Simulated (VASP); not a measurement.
# NaLi3V4O12 (C2) in VASP: electric field gradients with r2SCAN

Aim: the electric field gradients of NaLi3V4O12 with r2SCAN.

Program: VASP 6.6.1. These are calculated values, not measurements. Logs are shortened: lines on timing, memory, paths and dates and some standing lists are left out, and cuts for length are marked.

## Step 1: The cell of the first run

The structure is monoclinic, space group C2 (No. 5). Conventional cell: a = 10.317 Å, b = 8.993 Å, c = 5.923 Å, α = 90.00°, β = 110.06°, γ = 90.00°. Within 3.0 Å of Na (site symmetry 2) lie 6 O at 2.29 to 2.64 Å. Li (site symmetry 2) has 6 O at 2.11 to 2.26 Å within 2.8 Å. Li (site symmetry 2) has 6 O at 2.09 to 2.30 Å within 2.8 Å. Within 2.7 Å of Li (site symmetry 2) lie 6 O at 2.07 to 2.62 Å. Within 2.2 Å of V (site symmetry 1) lie 4 O at 1.67 to 1.83 Å. Within 2.2 Å of V (site symmetry 1) lie 4 O at 1.67 to 1.83 Å. Within 2.2 Å of O (site symmetry 1) lie 1 V at 1.67 Å and 1 Li at 2.11 Å. Within 2.2 Å of O (site symmetry 1) lie 1 V at 1.67 Å and 1 Li at 2.09 Å.

## Step 2: Electric field gradients, r2SCAN

POSCAR reads:

```
NaLi3V4O12
1.0
    5.1586020000     -4.4962820000      0.0000000000
    5.1586020000      4.4962820000      0.0000000000
   -2.0315570000      0.0000000000      5.5633100000
Na Li V O
1 3 4 12
Direct
    0.2873920000      0.7126080000      0.0000000000
    0.0833980000      0.9166020000      0.5000000000
    0.9135970000      0.0864030000      0.0000000000
    0.7274600000      0.2725400000      0.5000000000
    0.1931900000      0.3803470000      0.5011280000
    0.6196530000      0.8068100000      0.4988720000
    0.8033900000      0.6169850000      0.9956550000
    0.3830150000      0.1966100000      0.0043450000
    0.0920340000      0.6195020000      0.5445710000
    0.3804980000      0.9079660000      0.4554290000
    0.9119880000      0.3802320000      0.9557030000
    0.6197680000      0.0880120000      0.0442970000
    0.3683250000      0.3454930000      0.3037620000
    0.6545070000      0.6316750000      0.6962380000
    0.6379700000      0.6526610000      0.2032430000
    0.3473390000      0.3620300000      0.7967570000
    0.0052890000      0.2188860000      0.4073440000
    0.7811140000      0.9947110000      0.5926560000
    0.9793750000      0.7893030000      0.0991160000
    0.2106970000      0.0206250000      0.9008840000
```

INCAR.step1 reads:

```
  PREC = Accurate
  ENCUT = 520
  ISMEAR = -1
  SIGMA = 0.02
  LREAL = Auto
  LASPH = True
  NELM = 100
  NBANDS = 86
  GGA = PE
  ALGO = Normal
  EDIFF = 1E-4
  LWAVE = True
  LCHARG = False
```

INCAR.step2 reads:

```
  PREC = Accurate
  ENCUT = 520
  EDIFF = 1E-8
  ISMEAR = -1
  SIGMA = 0.02
  LREAL = Auto
  LASPH = True
  NELM = 100
  ALGO = Normal
  ISIF = 2
  LWAVE = False
  LCHARG = False
  METAGGA = R2SCAN
  LMIXTAU = True
  LEFG = True
  NBANDS = 86
  ISTART = 1
```

KPOINTS reads:

```
regular mesh
0
Gamma
  3 3 4
```

Potentials or basis: VASP PAW PBE potentials, release 64 (Na_pv, Li_sv, V_sv, O).

Launch:

```
> cat potpaw_PBE.64/Na_pv/POTCAR potpaw_PBE.64/Li_sv/POTCAR potpaw_PBE.64/V_sv/POTCAR potpaw_PBE.64/O/POTCAR > POTCAR
> cp INCAR.step1 INCAR
> mpirun -np 1 vasp_std > vasp.out
> cp INCAR.step2 INCAR
> mpirun -np 1 vasp_std > vasp.out
```

OUTCAR:

```text
PREC = Accurate
   ENCUT = 520
   EDIFF = 1E-8
   ISMEAR = -1
   LREAL = Auto
   LASPH = True
   NELM = 100
   ISIF = 2
   METAGGA = R2SCAN
   ISTART = 1

 ion  position               nearest neighbor table
   1  0.287  0.713  0.000-  19 2.29  20 2.29
   2  0.083  0.917  0.500-   9 2.11  10 2.11  17 2.24  18 2.24  19 2.26  20 2.26
   3  0.914  0.086  0.000-  11 2.09  12 2.09  19 2.22  20 2.22
   4  0.727  0.273  0.500-  17 2.07  18 2.07
   5  0.193  0.380  0.501-   9 1.67  17 1.70  16 1.82  13 1.83
   6  0.620  0.807  0.499-  10 1.67  18 1.70  15 1.82  14 1.83
   7  0.803  0.617  0.996-  11 1.67  19 1.69  14 1.82  15 1.83
   8  0.383  0.197  0.004-  12 1.67  20 1.69  13 1.82  16 1.83
   9  0.092  0.620  0.545-   5 1.67   2 2.11
  10  0.380  0.908  0.455-   6 1.67   2 2.11
  11  0.912  0.380  0.956-   7 1.67   3 2.09
  12  0.620  0.088  0.044-   8 1.67   3 2.09
  13  0.368  0.345  0.304-   8 1.82   5 1.83
  14  0.655  0.632  0.696-   7 1.82   6 1.83
  15  0.638  0.653  0.203-   6 1.82   7 1.83
  16  0.347  0.362  0.797-   5 1.82   8 1.83
  17  0.005  0.219  0.407-   5 1.70   4 2.07   2 2.24
  18  0.781  0.995  0.593-   6 1.70   4 2.07   2 2.24
  19  0.979  0.789  0.099-   7 1.69   3 2.22   2 2.26   1 2.29
  20  0.211  0.021  0.901-   8 1.69   3 2.22   2 2.26   1 2.29

  LATTYP: Found a base centered monoclinic cell.
 ALAT       =    10.3172040000
 B/A-ratio  =     0.8716086257
 C/A-ratio  =     0.5740545689
 COS(beta)  =    -0.3430155562

  Lattice vectors:

 A1 = (   5.1586020000,  -4.4962820000,   0.0000000000)
 A2 = (   5.1586020000,   4.4962820000,   0.0000000000)
 A3 = (  -2.0315570000,   0.0000000000,   5.5633100000)

Analysis of symmetry for initial positions (statically):
=====================================================================
 Subroutine PRICEL returns:
 Original cell was already a primitive cell.

 Routine SETGRP: Setting up the symmetry group for a
 base centered monoclinic supercell.

 Subroutine GETGRP returns: Found  2 space group operations
 (whereof  2 operations were pure point group operations)
 out of a pool of  4 trial point group operations.

The static configuration has the point symmetry C_2 .

Analysis of symmetry for dynamics (positions and initial velocities):
=====================================================================
[... 1384 lines left out ...]
  Direction    XX          YY          ZZ          XY          YZ          ZX
  --------------------------------------------------------------------------------------
  -------------------------------------------------------------------------------------
  Total      -13.3653552    -12.5843555    -10.4800372      0.0000000      0.0000000     -1.3299463
  in kB      -82.9740457    -78.1254877    -65.0615772      0.0000000      0.0000000     -8.2564978
  external PRESSURE =     -75.3870369 kB  Pullay stress =       0.0000000 kB

 VOLUME and BASIS-vectors are now :
 -----------------------------------------------------------------------------
  energy-cutoff  :      520.00
  volume of cell :      258.08
      direct lattice vectors                 reciprocal lattice vectors
     5.158602000 -4.496282000  0.000000000     0.096925485 -0.111202989  0.035394333
     5.158602000  4.496282000  0.000000000     0.096925485  0.111202989  0.035394333
    -2.031557000  0.000000000  5.563310000     0.000000000  0.000000000  0.179749106

 POSITION                                       TOTAL-FORCE (eV/Angst)
 -----------------------------------------------------------------------------------
      5.15860      1.91189      0.00000        -0.000000      0.051120      0.000000
      4.14282      3.74632      2.78166         0.000000     -0.002432      0.000000
      5.15860     -3.71930      0.00000         0.000000      0.052039      0.000000
      4.14282     -2.04545      2.78166         0.000000     -0.335855      0.000000
      1.94058      0.84151      2.78793        -0.258003      0.631803      0.090398
      6.34507      0.84151      2.77538         0.258003      0.631803     -0.090398
[... 12 lines left out ...]
      8.92255     -0.85462      0.55141        -1.157931      0.017414     -0.404056
     -0.63690     -0.85462      5.01190         1.157931      0.017414      0.404056
 -----------------------------------------------------------------------------------
    total drift:                               -0.000000     -0.048425      0.000000

  FREE ENERGIE OF THE ION-ELECTRON SYSTEM (eV)
  ---------------------------------------------------
  free  energy   TOTEN  =      -189.0264824513 eV

  energy  without entropy=     -189.0264824513  energy(sigma->0) =     -189.02648245

 Electric field gradients (V/A^2)
---------------------------------------------------------------------
 ion       V_xx      V_yy      V_zz      V_xy      V_xz      V_yz
---------------------------------------------------------------------
   1       4.596   -11.563     6.967     0.000    -0.333     0.000
   2       0.078    -0.178     0.100    -0.000     0.259    -0.000
   3      -0.099    -0.093     0.192     0.000     0.417     0.000
   4       0.104    -0.561     0.457     0.000     0.234     0.000
   5     -29.063     0.498    28.565    -6.923   -11.760   -14.001
   6     -29.063     0.498    28.565     6.923   -11.760    14.001
[... 12 lines left out ...]
  19       9.517   -30.000    20.483    15.267    -0.991     5.489
  20       9.517   -30.000    20.483   -15.267    -0.991    -5.489
---------------------------------------------------------------------

 Electric field gradients after diagonalization (V/A^2)
 (convention: |V_zz| > |V_xx| > |V_yy|)
----------------------------------------------------------------------
 ion       V_xx      V_yy      V_zz     asymmetry (V_yy - V_xx)/ V_zz
----------------------------------------------------------------------
   1       7.013     4.550   -11.563       0.213
   2      -0.178    -0.170     0.348       0.025
   3      -0.395    -0.093     0.488       0.618
   4      -0.561    -0.012     0.574       0.957
   5     -34.159    -1.293    35.452       0.927
   6     -34.159    -1.293    35.452       0.927
[... 12 lines left out ...]
  19      21.132    14.620   -35.752       0.182
  20      21.132    14.620   -35.752       0.182
----------------------------------------------------------------------

           NMR quadrupolar parameters

 Cq : quadrupolar parameter    Cq=e*Q*V_zz/h
 eta: asymmetry parameters     (V_yy - V_xx)/ V_zz
 Q  : nuclear electric quadrupole moment in mb (millibarn)
----------------------------------------------------------------------
 ion       Cq(MHz)       eta       Q (mb)
----------------------------------------------------------------------
   1      -0.028       0.213       1.000
   2       0.001       0.025       1.000
   3       0.001       0.618       1.000
   4       0.001       0.957       1.000
   5       0.086       0.927       1.000
   6       0.086       0.927       1.000
[... 12 lines left out ...]
  19      -0.086       0.182       1.000
  20      -0.086       0.182       1.000
----------------------------------------------------------------------
```

OUTCAR.step1:

```text
PREC = Accurate
   ENCUT = 520
   ISMEAR = -1
   LREAL = Auto
   LASPH = True
[... 1460 lines left out ...]
      1.94058      0.84151      2.78793        -0.183297      0.475776      0.089187
      6.34507      0.84151      2.77538         0.183297      0.475776     -0.089187
[... 12 lines left out ...]
      8.92255     -0.85462      0.55141        -0.827049      0.013158     -0.270726
     -0.63690     -0.85462      5.01190         0.827049      0.013158      0.270726
 -----------------------------------------------------------------------------------
    total drift:                               -0.000000     -0.021969      0.000000

  FREE ENERGIE OF THE ION-ELECTRON SYSTEM (eV)
  ---------------------------------------------------
  free  energy   TOTEN  =      -149.4042708936 eV

  energy  without entropy=     -149.4042708936  energy(sigma->0) =     -149.40427089
```

Run time: 49 min. Hardware: 1 thread of Intel Xeon Platinum 8488C (Sapphire Rapids), shared host; peak memory 0.52 GiB.

Results:

```
Free energy                             : -189.0265 eV
Largest force                           : 1.227 eV/Å
Band gap on the k mesh                  : 3.15 eV (least direct gap 3.22 eV)
Largest electric field gradient by atom : Na -11.6; Li +0.3, +0.5, +0.6; V +35.5, -39.0 (each value once); O -27.1, -26.7, +34.8, +39.4, -31.6, -35.8 (each value once) V/Å²
```

Forces in eV/Å, atoms in the order of the input:
```
Na   0.000  0.051  0.000
Li   0.000 -0.002  0.000
Li   0.000  0.052  0.000
Li   0.000 -0.336  0.000
V   -0.258  0.632  0.090
V    0.258  0.632 -0.090
V    0.382 -0.534  0.058
V   -0.382 -0.534 -0.058
O   -0.404 -1.075 -0.162
O    0.404 -1.075  0.162
O    0.455  1.065  0.218
O   -0.455  1.065 -0.218
O   -0.519  0.079 -0.224
O    0.519  0.079  0.224
O    0.437  0.009  0.126
O   -0.437  0.009 -0.126
O    1.162 -0.075  0.369
O   -1.162 -0.075 -0.369
O   -1.158  0.017 -0.404
O    1.158  0.017  0.404
```

Electric field gradients, principal values (V/Å²):
```csv
atom,least,middle,greatest (by size)
1 Na,4.550,7.013,-11.563
2 Li,-0.170,-0.178,0.348
3 Li,-0.093,-0.395,0.488
4 Li,-0.012,-0.561,0.574
5 V,-1.293,-34.159,35.452
6 V,-1.293,-34.159,35.452
7 V,10.342,28.611,-38.953
8 V,10.342,28.611,-38.953
9 O,8.188,18.900,-27.088
10 O,8.188,18.900,-27.088
11 O,8.133,18.538,-26.672
12 O,8.133,18.538,-26.672
13 O,-13.413,-21.412,34.825
14 O,-13.413,-21.412,34.825
15 O,-17.948,-21.458,39.406
16 O,-17.948,-21.458,39.406
17 O,14.265,17.380,-31.645
18 O,14.265,17.380,-31.645
19 O,14.620,21.132,-35.752
20 O,14.620,21.132,-35.752
```

Caveat: the cutoff is under 1.25 times the usual one of these potentials, so pressure, stress and relaxed cells hold a basis-set (Pulay) error; without QUAD_EFG the Cq values of the log hold for a quadrupole moment of 1 mb, not for the nuclei; the PAW data sets were made with another functional, which shifts forces and pressure a little. A k mesh can miss the band edges.
